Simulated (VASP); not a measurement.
# NaGa3 (Pm-3m) in VASP: single point with r2SCAN

Aim: the single point of NaGa3 with r2SCAN.

All numbers are computed with VASP 6.6.1; they aren't measurements. Logs are shortened: lines on timing, memory, paths and dates and some standing lists are left out, and cuts for length are marked.

**1. The cell of the first run**

It takes space group Pm-3m (No. 221, cubic). The conventional cell has a = 4.198 Å, b = 4.198 Å, c = 4.198 Å, α = 90.00°, β = 90.00°, γ = 90.00°. Around Na (site symmetry m-3m) lie 12 Ga at 2.97 Å. Ga (site symmetry 4/mmm) has 4 Na at 2.97 Å and 8 Ga at 2.97 Å as nearest neighbours.

The cell comes from a database or a generator and needn't be the stable form of this composition.

**2. Single point, r2SCAN (functional r2SCAN, strained and moved within the space group)**

POSCAR reads:

```
NaGa3
1.0
    4.1975745108      0.0000000000      0.0000000000
    0.0000000000      4.1975745108      0.0000000000
    0.0000000000      0.0000000000      4.1975745108
Na Ga
1 3
Direct
    0.0000000000      0.0000000000      0.0000000000
    0.0000000000      0.5000000000      0.5000000000
    0.5000000000      0.0000000000      0.5000000000
    0.5000000000      0.5000000000      0.0000000000
```

INCAR.step1 reads:

```
SYSTEM = NaGa3
PREC = Accurate ; ENCUT = 520
ISMEAR = 0 ; SIGMA = 0.1
LREAL = .FALSE. ; LASPH = .TRUE.
NELM = 100 ; NBANDS = 31
GGA = PE ; ALGO = Normal
EDIFF = 1E-4 ; LWAVE = .TRUE.
LCHARG = .FALSE.
```

INCAR.step2 reads:

```
SYSTEM = NaGa3
PREC = Accurate ; ENCUT = 520
EDIFF = 1E-7 ; ISMEAR = 0
SIGMA = 0.1 ; LREAL = .FALSE.
LASPH = .TRUE. ; NELM = 100
ALGO = Normal ; ISIF = 2
LWAVE = .FALSE. ; LCHARG = .FALSE.
METAGGA = R2SCAN ; LMIXTAU = .TRUE.
NBANDS = 31 ; ISTART = 1
```

KPOINTS reads:

```
regular mesh
0
G
  10 10 10
  0 0 0
```

Potentials or basis: VASP PAW PBE potentials, release 64 (Na_pv, Ga_d).

The run is started by

```console
$ cat potpaw_PBE.64/Na_pv/POTCAR potpaw_PBE.64/Ga_d/POTCAR > POTCAR
$ cp INCAR.step1 INCAR
$ mpirun -np 1 vasp_std > vasp.out
$ cp INCAR.step2 INCAR
$ mpirun -np 1 vasp_std > vasp.out
```

OUTCAR:

```text
SYSTEM = NaGa3
   PREC = Accurate
   ENCUT = 520
   EDIFF = 1E-7
   ISMEAR = 0
   LREAL = .FALSE.
   LASPH = .TRUE.
   NELM = 100
   ISIF = 2
   METAGGA = R2SCAN
   ISTART = 1

 ion  position               nearest neighbor table
   1  0.000  0.000  0.000-
   2  0.000  0.500  0.500-
   3  0.500  0.000  0.500-
   4  0.500  0.500  0.000-

  LATTYP: Found a simple cubic cell.
 ALAT       =     4.1975745108

  Lattice vectors:

 A1 = (   4.1975745108,   0.0000000000,   0.0000000000)
 A2 = (   0.0000000000,   4.1975745108,   0.0000000000)
 A3 = (   0.0000000000,   0.0000000000,   4.1975745108)

Analysis of symmetry for initial positions (statically):
=====================================================================
 Subroutine PRICEL returns:
 Original cell was already a primitive cell.

 Routine SETGRP: Setting up the symmetry group for a
 simple cubic supercell.

 Subroutine GETGRP returns: Found 48 space group operations
 (whereof 48 operations were pure point group operations)
 out of a pool of 48 trial point group operations.

The static configuration has the point symmetry O_h .

Analysis of symmetry for dynamics (positions and initial velocities):
=====================================================================
 Subroutine PRICEL returns:
 Original cell was already a primitive cell.

 Routine SETGRP: Setting up the symmetry group for a
 simple cubic supercell.

 Subroutine GETGRP returns: Found 48 space group operations
 (whereof 48 operations were pure point group operations)
 out of a pool of 48 trial point group operations.

The dynamic configuration has the point symmetry O_h .

 Subroutine INISYM returns: Found 48 space group operations
 (whereof 48 operations are pure point group operations),
 and found     1 'primitive' translations

----------------------------------------------------------------------------------------

                                     Primitive cell

  volume of cell :      73.9597

  direct lattice vectors                    reciprocal lattice vectors
     4.197574511  0.000000000  0.000000000     0.238232817  0.000000000  0.000000000
     0.000000000  4.197574511  0.000000000     0.000000000  0.238232817  0.000000000
     0.000000000  0.000000000  4.197574511     0.000000000  0.000000000  0.238232817

  length of vectors
     4.197574511  4.197574511  4.197574511     0.238232817  0.238232817  0.238232817

  position of ions in fractional coordinates (direct lattice)
     0.000000000  0.000000000  0.000000000
     0.000000000  0.500000000  0.500000000
     0.500000000  0.000000000  0.500000000
     0.500000000  0.500000000  0.000000000

  ion indices of the primitive-cell ions
   primitive index   ion index
                 1           1
                 2           2
                 3           3
                 4           4

----------------------------------------------------------------------------------------

 KPOINTS: regular mesh

Automatic generation of k-mesh.
 Grid dimensions read from file:
 generate k-points for:   10   10   10

 Generating k-lattice:

  Cartesian coordinates                     Fractional coordinates (reciprocal lattice)
     0.023823282  0.000000000  0.000000000     0.100000000  0.000000000  0.000000000
     0.000000000  0.023823282  0.000000000     0.000000000  0.100000000  0.000000000
     0.000000000  0.000000000  0.023823282     0.000000000  0.000000000  0.100000000

  Length of vectors
     0.023823282  0.023823282  0.023823282

  Shift w.r.t. Gamma in fractional coordinates (k-lattice)
     0.000000000  0.000000000  0.000000000

 Subroutine IBZKPT returns following result:
 ===========================================

 Found     56 irreducible k-points:

 Following reciprocal coordinates:
            Coordinates               Weight
  0.000000  0.000000  0.000000      1.000000
  0.100000  0.000000  0.000000      6.000000
  0.200000  0.000000  0.000000      6.000000
  0.300000  0.000000  0.000000      6.000000
  0.400000  0.000000  0.000000      6.000000
  0.500000  0.000000  0.000000      3.000000
[... 16 lines left out ...]
  0.200000  0.100000  0.100000     24.000000
  0.300000  0.100000  0.100000     24.000000
 [... further k-points ...]
   k-points           NKPTS =     56   k-points in BZ     NKDIM =     56   number of bands    NBANDS=     31
   number of dos      NEDOS =    301   number of ions     NIONS =      4
   total plane-waves  NPLWV =  32768
   dimension x,y,z NGX =    32 NGY =   32 NGZ =   32
   dimension x,y,z NGXF=    64 NGYF=   64 NGZF=   64
   ions per type =               1   3
   NGX,Y,Z   is equivalent  to a cutoff of  12.67, 12.67, 12.67 a.u.
   NGXF,Y,Z  is equivalent  to a cutoff of  25.35, 25.35, 25.35 a.u.
 SYSTEM =  NaGa3
   PREC   = accura    normal or accurate (medium, high low for compatibility)
   ISTART =      1    job   : 0-new  1-cont  2-samecut
   ICHARG =      0    charge: 1-file 2-atom 10-const
   ISPIN  =      1    spin polarized calculation?
   LNONCOLLINEAR =      F non collinear calculations
   LSORBIT =      F    spin-orbit coupling
   LASPH  =      T    aspherical Exc in radial PAW
   ENCUT  =  520.0 eV  38.22 Ry    6.18 a.u.   7.80  7.80  7.80*2*pi/ulx,y,z
   NELM   =    100;   NELMIN=  2; NELMDL=  0     # of ELM steps
   EDIFF  = 0.1E-06   stopping-criterion for ELM
   LREAL  =      F    real-space projection
   EDIFFG = 0.1E-05   stopping-criterion for IOM
   NSW    =      0    number of steps for IOM
   IBRION =     -1    ionic relax: 0-MD 1-quasi-New 2-CG
   NFREE  =      0    steps in history (QN), initial steepest desc. (CG)
   ISIF   =      2    stress and relaxation
   ISYM   =      2    0-nonsym 1-usesym 2-fastsym
   POTIM  = 0.5000    time-step for ionic-motion
   TEBEG  =    0.0;   TEEND  =   0.0 temperature during run
   PSTRESS=    0.0 pullay stress
   NELECT =      46.0000    total number of electrons
   NUPDOWN=      -1.0000    fix difference up-down
   EMIN   =  10.00;   EMAX   =-10.00  energy-range for DOS
   EFERMI =   0.00;   METHOD = LEGACY
   ISMEAR =     0;   SIGMA  =   0.10  broadening in eV -4-tet -1-fermi 0-gaus
   EFERMI_NEDOS =   21; number of points for ismear=-14 and -15
   IALGO  =     38    algorithm
   IMIX   =      4    mixing-type and parameters
     AMIX     =   0.40;   BMIX     =  1.00
     AMIX_MAG =   1.60;   BMIX_MAG =  1.00
  volume/ion in A,a.u.               =      18.49       124.78
  Fermi-wavevector in a.u.,A,eV,Ry     =   1.397427  2.640753 26.569475  1.952801
  Thomas-Fermi vector in A             =   2.520684
   LORBIT       =      0    0 simple, 1 ext, 2 COOP (PROOUT), +10 PAW based schemes
   METAGGA = R2SCAN    functional components
   LHFCALC =     F    Hartree Fock is set to
   AEXX    =    0.0000 exact exchange contribution
   IVDW    =     0    specifies the selected vdW correction
   LEPSILON=     F    determine dielectric tensor
   LRPA    =     F    only Hartree local field effects (RPA)
 non-spin polarized calculation
 Gauss-broadening in eV      SIGMA  =   0.10
  energy-cutoff  :      520.00
  volume of cell :       73.96
 maximum number of plane-waves:      2008
 NGX is ok and might be reduce to    32
   NGX = 15   NGY = 15   NGZ = 15

 number of electron      45.9999980 magnetization

 Free energy of the ion-electron system (eV)
  ---------------------------------------------------
  ext. energy  EPLUGINS =         0.00000000
  ---------------------------------------------------
  free energy    TOTEN  =       -37.85506229 eV

  energy without entropy =      -37.84644812  energy(sigma->0) =      -37.85075521

 E-fermi :   4.7048     XC(G=0): -11.5037

 val. band max:        4.6613658696   @ k =   0.4000   0.4000   0.2000
 cond. band min:       4.7350520454   @ k =   0.3000   0.2000   0.0000
 fundamental gap:      0.0736861758
 Fermi energy:         4.7048124072

 k-point     1 :       0.0000    0.0000    0.0000
  band No.  band energies     occupation
      1     -20.3554      2.00000
      2     -20.3554      2.00000
      3     -20.3554      2.00000
      4     -10.8077      2.00000
      5     -10.8077      2.00000
      6     -10.8077      2.00000
[... 23 lines left out ...]
     30      13.0858      0.00000
     31      13.0858      0.00000

 k-point     2 :       0.1000    0.0000    0.0000
  band No.  band energies     occupation
      1     -20.3565      2.00000
      2     -20.3554      2.00000
      3     -20.3554      2.00000
      4     -10.8058      2.00000
      5     -10.7998      2.00000
      6     -10.7998      2.00000
[... 23 lines left out ...]
     30      12.5278      0.00000
     31      12.5278      0.00000

 k-point     3 :       0.2000    0.0000    0.0000
  band No.  band energies     occupation
      1     -20.3593      2.00000
      2     -20.3553      2.00000
      3     -20.3553      2.00000
      4     -10.8005      2.00000
      5     -10.7766      2.00000
      6     -10.7766      2.00000
[... 23 lines left out ...]
     30      12.3180      0.00000
     31      12.3180      0.00000

 k-point     4 :       0.3000    0.0000    0.0000
  band No.  band energies     occupation
      1     -20.3627      2.00000
      2     -20.3552      2.00000
      3     -20.3552      2.00000
      4     -10.7935      2.00000
      5     -10.7468      2.00000
      6     -10.7403      2.00000
[... 635 lines left out ...]
     30      12.8331      0.00000
     31      12.8331      0.00000

 k-point    23 :       0.2000    0.1000    0.1000
  band No.  band energies     occupation
      1     -20.3591      2.00000
      2     -20.3564      2.00000
      3     -20.3561      2.00000
      4     -10.7915      2.00000
      5     -10.7736      2.00000
      6     -10.7688      2.00000
[... 23 lines left out ...]
     30      12.3256      0.00000
     31      12.6042      0.00000

 k-point    24 :       0.3000    0.1000    0.1000
  band No.  band energies     occupation
      1     -20.3624      2.00000
      2     -20.3562      2.00000
      3     -20.3560      2.00000
      4     -10.7827      2.00000
      5     -10.7495      2.00000
      6     -10.7377      2.00000
[... 23 lines left out ...]
     30      11.8543      0.00000
     31      12.6007      0.00000

 [... further k-points ...]

------------------------ aborting loop because EDIFF is reached ----------------------------------------

  FORCE on cell =-STRESS in cart. coord.  units (eV):
  Direction    XX          YY          ZZ          XY          YZ          ZX
  --------------------------------------------------------------------------------------
  -------------------------------------------------------------------------------------
  Total        0.1105584      0.1105584      0.1105584     -0.0000000      0.0000000     -0.0000000
  in kB        2.3950084      2.3950084      2.3950084     -0.0000000      0.0000000     -0.0000000
  external PRESSURE =       2.3950084 kB  Pullay stress =       0.0000000 kB

 VOLUME and BASIS-vectors are now :
 -----------------------------------------------------------------------------
  energy-cutoff  :      520.00
  volume of cell :       73.96
      direct lattice vectors                 reciprocal lattice vectors
     4.197574511  0.000000000  0.000000000     0.238232817  0.000000000  0.000000000
     0.000000000  4.197574511  0.000000000     0.000000000  0.238232817  0.000000000
     0.000000000  0.000000000  4.197574511     0.000000000  0.000000000  0.238232817

 POSITION                                       TOTAL-FORCE (eV/Angst)
 -----------------------------------------------------------------------------------
      0.00000      0.00000      0.00000         0.000000      0.000000      0.000000
      0.00000      2.09879      2.09879         0.000000      0.000000      0.000000
      2.09879      0.00000      2.09879         0.000000      0.000000      0.000000
      2.09879      2.09879      0.00000         0.000000      0.000000      0.000000
 -----------------------------------------------------------------------------------
    total drift:                                0.000000     -0.000000     -0.000000

  FREE ENERGIE OF THE ION-ELECTRON SYSTEM (eV)
  ---------------------------------------------------
  free  energy   TOTEN  =       -37.8550622924 eV

  energy  without entropy=      -37.8464481225  energy(sigma->0) =      -37.85075521
```

Run time: 4.5 min. Hardware: 1 thread of AMD EPYC 9R45 (Zen 5), shared host; peak memory 0.22 GiB.

What came out:

| Property | Result |
| --- | --- |
| Free energy | -37.8551 eV |
| Pressure | 0.2 GPa |
| Band gap on the k mesh | none (metal or under the smearing width) |

Caveat: the PAW data sets were made with another functional, which shifts forces and pressure a little.
